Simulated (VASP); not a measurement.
# KAl3H6S2O14 (P1) in VASP: notebook, part 2 of 2

VASP 6.6.1. The steps go on from the part before.

### Step 4. Single point, PBEsol

File INCAR:

```
SYSTEM = KAl3H6S2O14
PREC = Accurate
ENCUT = 520
EDIFF = 1E-7
ISMEAR = -1
SIGMA = 0.05
LREAL = Auto
LASPH = .True.
NELM = 80
ALGO = Fast
ISIF = 2
LWAVE = .False.
LCHARG = .False.
GGA = PS
NBANDS = 79
```

File KPOINTS:

```
Automatic mesh
0
Gamma
  2 2 2
  0 0 0
```

File POSCAR:

```
KAl3H6S2O14
1.0
    3.5802000000      2.0670290000      5.8558200000
   -3.5802000000      2.0670290000      5.8558200000
    0.0000000000     -4.1340590000      5.8558200000
K Al H S O
1 3 6 2 14
Direct
   -0.0462522833      0.0096663804      0.0659583905
    0.5168407895     -0.0027391222     -0.0530560751
   -0.0659947334      0.5467363989      0.0063634709
    0.0330533639     -0.0090392566      0.4923098234
    0.5429063862      0.4603690978      0.2509638881
    0.1832017729      0.5536000747      0.7193392223
    0.7136775519      0.1527033046      0.4614434277
    0.7349606454      0.2513843089      0.6181101007
    0.3079535954      0.4257403113      0.8933028247
    0.4314213273      0.8258406334      0.2231455655
    0.3324697070      0.3325814326      0.2725118320
    0.6944571399      0.6362481013      0.7150372851
    0.4196940245      0.3822380165      0.3843236840
    0.5832018077      0.5285121256      0.6683612739
    0.1854439145      0.5380778456      0.1469114157
    0.1875606944      0.2084533819      0.4888833420
    0.5098644347      0.1838211969      0.1571260395
    0.8504006239      0.4750305328      0.8527949500
    0.5201779441      0.8222560403      0.8262460638
    0.8239672641      0.7890530135      0.4901864466
    0.2812799426      0.9375840597      0.2009713068
    0.3209494625      0.2875714389      0.9038889746
    0.8470524193      0.2700176167      0.3063856030
    0.7271363129      0.1068078396      0.7090336030
    0.1103649686      0.7022313447      0.7132361064
    0.7245815986      0.7690763196      0.0965719727
```

Potentials or basis: VASP PAW PBE potentials, release 64 (K_sv, Al, H, S, O).

The run is started by

```console
cat potpaw_PBE.64/K_sv/POTCAR potpaw_PBE.64/Al/POTCAR potpaw_PBE.64/H/POTCAR potpaw_PBE.64/S/POTCAR potpaw_PBE.64/O/POTCAR > POTCAR
mpirun -np 1 vasp_std > vasp.out
```

OUTCAR:

```text
SYSTEM = KAl3H6S2O14
   PREC = Accurate
   ENCUT = 520
   EDIFF = 1E-7
   ISMEAR = -1
   LREAL = Auto
   LASPH = .True.
   NELM = 80
   ISIF = 2
   GGA = PS

 ion  position               nearest neighbor table
   1  0.954  0.010  0.066-  20 2.54  17 2.62  21 2.70  23 2.74  18 2.75  26 2.80  15 2.81   4 3.31

   2  0.517  0.997  0.947-  10 1.70  24 1.75  21 1.79  22 1.81  19 1.83  26 1.86  17 2.44   3 3.13

   3  0.934  0.547  0.006-  26 1.70  18 1.84  25 1.91   6 1.93  23 2.14  22 2.42  15 2.43  12 2.98
                             2 3.13
   4  0.033  0.991  0.492-  25 1.88  24 1.99  23 2.00  21 2.02   7 2.06  16 2.31  20 2.56   1 3.31

   5  0.543  0.460  0.251-  13 1.06
   6  0.183  0.554  0.719-  25 0.91   3 1.93
   7  0.714  0.153  0.461-  23 1.29   4 2.06
   8  0.735  0.251  0.618-  24 0.92
   9  0.308  0.426  0.893-  22 0.91
  10  0.431  0.826  0.223-  21 1.00   2 1.70
  11  0.332  0.333  0.273-  17 1.38  15 1.47  13 1.47  16 1.48
  12  0.694  0.636  0.715-  18 1.49  19 1.54  20 1.55  14 1.58   3 2.98
  13  0.420  0.382  0.384-   5 1.06  11 1.47
  14  0.583  0.529  0.668-  12 1.58
  15  0.185  0.538  0.147-  11 1.47   3 2.43   1 2.81
[... 236 lines left out ...]
 k-point     1 :       0.0000    0.0000    0.0000
  band No.  band energies     occupation
      1     -25.3136      2.00000
      2     -22.9910      2.00000
      3     -21.4521      2.00000
      4     -19.3288      2.00000
      5     -18.3478      2.00000
      6     -18.2439      2.00000
[... 589 lines left out ...]
     71      10.0778      0.00000
     72      10.2751      0.00000
 [bands above 72 left out]

------------------------ aborting loop because EDIFF is reached ----------------------------------------

  FORCE on cell =-STRESS in cart. coord.  units (eV):
  Direction    XX          YY          ZZ          XY          YZ          ZX
  --------------------------------------------------------------------------------------
  -------------------------------------------------------------------------------------
  Total        4.7763754      1.1668299      2.0773280      2.5893242     -5.9998638     -2.6290748
  in kB       29.4317534      7.1899394     12.8003769     15.9552683    -36.9708196    -16.2002094
  external PRESSURE =      16.4740232 kB  Pullay stress =       0.0000000 kB

 VOLUME and BASIS-vectors are now :
 -----------------------------------------------------------------------------
  energy-cutoff  :      520.00
  volume of cell :      260.01
      direct lattice vectors                 reciprocal lattice vectors
     3.580200000  2.067029000  5.855820000     0.139657002  0.080631012  0.056923430
    -3.580200000  2.067029000  5.855820000    -0.139657002  0.080631012  0.056923430
     0.000000000 -4.134059000  5.855820000     0.000000000 -0.161262024  0.056923416

 POSITION                                       TOTAL-FORCE (eV/Angst)
 -----------------------------------------------------------------------------------
      3.38000      1.71873      6.02782         0.408554      0.312428     -0.588042
     -1.72000     -0.78503     14.41144        -0.470371      0.724005      1.151615
      1.38650      3.03443      8.70822         0.871960     -1.512600      0.839049
     -3.42950      0.08143      8.87932         0.378386      1.297462     -0.029537
      0.29550      1.03630      7.34460        -0.089924     -2.003550      0.146213
     -1.32610     -1.45080      8.52690         4.726247      1.440278     -2.552778
[... 18 lines left out ...]
     -2.11900     -1.26890      8.93500        -5.197329      0.560983      2.539215
     -0.15930      2.68820      9.31210        -1.130962     -0.278829     -0.931579
 -----------------------------------------------------------------------------------
    total drift:                               -0.002743     -0.001121     -0.001743

  FREE ENERGIE OF THE ION-ELECTRON SYSTEM (eV)
  ---------------------------------------------------
  free  energy   TOTEN  =      -152.6698912751 eV

  energy  without entropy=     -152.6698912751  energy(sigma->0) =     -152.66989128
```

stdout:

```text
POSCAR found type information on POSCAR K AlH S O
 POSCAR found :  5 types and      26 ions
 scaLAPACK will be used
[... 19 lines left out ...]
 num prob  num prob  num prob  num prob  num prob WARNING in EDDRMM: call to ZHEGV failed, returncode =   8  4     62
 num prob  num prob  num prob  num prob  num prob  num prob RMM:  23    -0.152669891007E+03   -0.29215E-06   -0.26296E-06  1918   0.368E-03    0.444E-04
 num prob  num prob  num prob  num prob  num prob  num prob  num prob  num prob  num prob  num prob RMM:  24    -0.152669891189E+03   -0.18281E-06   -0.14423E-06  1679   0.271E-03    0.198E-04
 num prob  num prob  num prob  num prob  num prob  num prob  num prob  num prob  num prob  num prob  num prob  num prob  num prob  num prob  num prob  num prob  num prob  num prob  num prob  num prob  num prob  num prob  num prob  num prob  num prob  num prob  num prob RMM:  25    -0.152669891275E+03   -0.85710E-07   -0.75339E-07  1435   0.198E-03
```

Wall time 5.6 min (1 thread of Intel Xeon 6975P-C (Granite Rapids), shared host); peak memory 0.45 GiB.

Results:

- Free energy: -152.6699 eV
- Pressure: 1.6 GPa
- Largest force: 6.392 eV/Å
- Band gap on the k mesh: 3.51 eV, indirect (least direct gap 3.64 eV)

Forces on the atoms (eV/Å):
```
K    0.409  0.312 -0.588
Al  -0.470  0.724  1.152
Al   0.872 -1.513  0.839
Al   0.378  1.297 -0.030
H   -0.090 -2.004  0.146
H    4.726  1.440 -2.553
H   -0.536  3.432  1.562
H   -3.323  2.092  1.923
H   -0.388  1.798  3.649
H    0.890 -2.431  0.447
S   -3.373 -4.182 -3.462
S   -3.446  4.285 -2.347
O   -0.323  2.918  4.847
O    0.219  0.742  6.017
O   -0.133  0.601  0.051
O   -0.091 -1.747 -2.278
O    3.713  2.467 -0.643
O    0.694 -1.131 -0.955
O    0.573 -1.182 -1.721
O    0.936 -1.742 -0.447
O   -0.217 -2.992  0.170
O   -1.139 -1.229 -4.941
O    1.675 -1.940 -1.100
O    4.772 -0.299 -1.346
O   -5.197  0.561  2.539
O   -1.131 -0.279 -0.932
```

Levels at points of the mesh, in eV from the valence-band top:
| k point | band 58 | band 59 | band 60 | band 61 | band 62 | band 63 |
| --- | --- | --- | --- | --- | --- | --- |
| (0.00, 0.00, 0.00) | -0.43 | -0.23 | -0.14 | 3.51 | 5.57 | 5.81 |
| (0.50, 0.00, 0.00) | -0.37 | -0.23 | -0.04 | 4.51 | 5.41 | 5.85 |
| (0.00, 0.50, 0.00) | -0.26 | -0.15 | -0.07 | 4.73 | 4.95 | 5.53 |
| (0.00, 0.00, 0.50) | -0.37 | -0.29 | -0.03 | 4.81 | 4.86 | 5.50 |
| (0.50, 0.50, 0.00) | -0.37 | -0.26 | 0.00 | 5.11 | 5.14 | 5.55 |
| (0.50, 0.00, 0.50) | -0.38 | -0.14 | -0.07 | 4.93 | 5.14 | 5.82 |
| (0.00, 0.50, 0.50) | -0.37 | -0.22 | -0.06 | 4.30 | 5.51 | 5.75 |
| (0.50, 0.50, 0.50) | -0.29 | -0.28 | -0.11 | 4.28 | 5.56 | 5.68 |

Caveat: the k mesh is coarse (spacing up to 0.54 Å⁻¹), so the values aren't converged; the PAW data sets were made with another functional, which shifts forces and pressure a little. PBEsol gaps usually lie below the measured ones, often by a third to a half.

### Step 5. Single point, PBEsol

File INCAR:

```
ALGO = Fast
EDIFF = 1E-7
ENCUT = 520
GGA = PS
ISIF = 2
ISMEAR = -1
LASPH = True
LCHARG = True
LELF = True
LREAL = Auto
LVHAR = True
LWAVE = False
NBANDS = 79
NELM = 100
PREC = Accurate
SIGMA = 0.05
```

File KPOINTS:

```
k-points
0
Gamma
  2 2 2
```

File POSCAR:

```
KAl3H6S2O14
1.0
    3.5802000000      2.0670290000      5.8558200000
   -3.5802000000      2.0670290000      5.8558200000
    0.0000000000     -4.1340590000      5.8558200000
K Al H S O
1 3 6 2 14
Direct
   -0.0154290568     -0.0142280065      0.0620692617
    0.5023248777     -0.0509403031     -0.0276181337
   -0.0584112800      0.5589006020     -0.0277630429
    0.0206420581      0.0334346395      0.4571241248
    0.6191384444      0.3595160769      0.2859676837
    0.2644643074      0.6633247063      0.6789372859
    0.9116337291      0.3986176965      0.2759824410
    0.8123496353      0.0312200894      0.8099988618
    0.3476278102      0.4097751762      0.7796148864
    0.2686280417      0.7291889042      0.3076193551
    0.3075991398      0.3449713536      0.2968951664
    0.6979541180      0.6642967804      0.7048549893
    0.4340659801      0.4392612206      0.3751742901
    0.5834738439      0.5353201094      0.7011219594
    0.1524628549      0.5859581904      0.1494990069
    0.1915356364      0.1971219165      0.5165786054
    0.5180322331      0.2091388752      0.1223939399
    0.8208099144      0.4523947420      0.8898399727
    0.4943748691      0.8159211515      0.8326489470
    0.8568336465      0.7389352051      0.4834958799
    0.2409355932      0.8946700214      0.2761522605
    0.2922283571      0.2663918117      0.8926539483
    0.8829736192      0.2936490004      0.2734390285
    0.7700166775      0.0751392963      0.6905469679
    0.1195763044      0.7015828962      0.7032216718
    0.7149285788      0.7665737383      0.0950659517
```

The run is started by

```console
cat potpaw_PBE.64/K_sv/POTCAR potpaw_PBE.64/Al/POTCAR potpaw_PBE.64/H/POTCAR potpaw_PBE.64/S/POTCAR potpaw_PBE.64/O/POTCAR > POTCAR
mpirun -np 1 vasp_std > vasp.out
```

Run time: 5.6 min. Hardware: 1 thread of Intel Xeon 6975P-C (Granite Rapids), shared host; peak memory 0.46 GiB.

The run converged. Its results:

| Quantity | Value |
| --- | --- |
| Free energy | -152.6095 eV |
| Pressure | -1.0 GPa |
| Largest force | 10.387 eV/Å |
| Band gap on the k mesh | 2.79 eV, indirect (least direct gap 2.81 eV) |

Forces in eV/Å, atoms in the order of the input:
```
K   -1.078  0.745 -0.456
Al  -3.418  0.308  3.251
Al   1.641  0.784 -0.202
Al   0.293 -2.486  1.080
H   -2.307 -1.309  0.577
H    5.473  3.020  4.416
H   -2.702  0.071  6.873
H    1.530 -2.492  3.453
H    2.452 -2.439 -1.417
H   -0.171 -0.138  1.225
S    1.753  5.948 -0.283
S    3.630 -5.337 -8.139
O    1.616  1.015 -3.386
O   -0.560  2.072  2.105
O    4.804 -3.319  0.052
O   -0.692  0.503 -1.355
O   -3.932 -3.836  2.476
O   -2.098  2.467  1.015
O   -1.158  0.825  0.680
O   -1.017  0.701  2.098
O    2.058  2.392 -1.802
O   -0.519  0.862  0.468
O    1.975 -0.304 -5.781
O   -1.839  1.630 -3.427
O   -6.713 -2.140 -3.213
O    0.978  0.459 -0.308
```

Stress tensor (GPa, compression positive):
```
-5.78  1.28  2.21
 1.28 -0.87 -2.72
 2.21 -2.72  3.56
```

Levels at points of the mesh, in eV from the valence-band top:
| k point | band 56 | band 57 | band 58 | band 59 | band 60 | band 61 | band 62 | band 63 | band 64 | band 65 |
| --- | --- | --- | --- | --- | --- | --- | --- | --- | --- | --- |
| (0.00, 0.00, 0.00) | -0.97 | -0.75 | -0.42 | -0.26 | -0.03 | 2.79 | 4.16 | 4.62 | 4.95 | 5.56 |
| (0.50, 0.00, 0.00) | -0.84 | -0.73 | -0.47 | -0.25 | -0.02 | 3.37 | 4.41 | 4.53 | 5.07 | 5.61 |
| (0.00, 0.50, 0.00) | -0.90 | -0.74 | -0.51 | -0.18 | 0.00 | 3.33 | 4.41 | 4.57 | 5.38 | 5.45 |
| (0.00, 0.00, 0.50) | -0.94 | -0.75 | -0.41 | -0.25 | -0.07 | 3.32 | 4.36 | 4.62 | 5.15 | 5.50 |
| (0.50, 0.50, 0.00) | -0.98 | -0.75 | -0.45 | -0.25 | -0.01 | 3.44 | 4.40 | 4.54 | 5.36 | 5.56 |
| (0.50, 0.00, 0.50) | -0.89 | -0.70 | -0.54 | -0.22 | -0.07 | 3.42 | 4.48 | 4.55 | 5.42 | 5.56 |
| (0.00, 0.50, 0.50) | -0.91 | -0.70 | -0.46 | -0.22 | -0.04 | 3.36 | 4.44 | 4.60 | 5.05 | 5.78 |
| (0.50, 0.50, 0.50) | -0.91 | -0.76 | -0.47 | -0.27 | -0.04 | 3.33 | 4.19 | 4.67 | 5.12 | 5.50 |

Caveat: the k mesh is coarse (spacing up to 0.54 Å⁻¹), so the values aren't converged; the PAW data sets were made with another functional, which shifts forces and pressure a little.
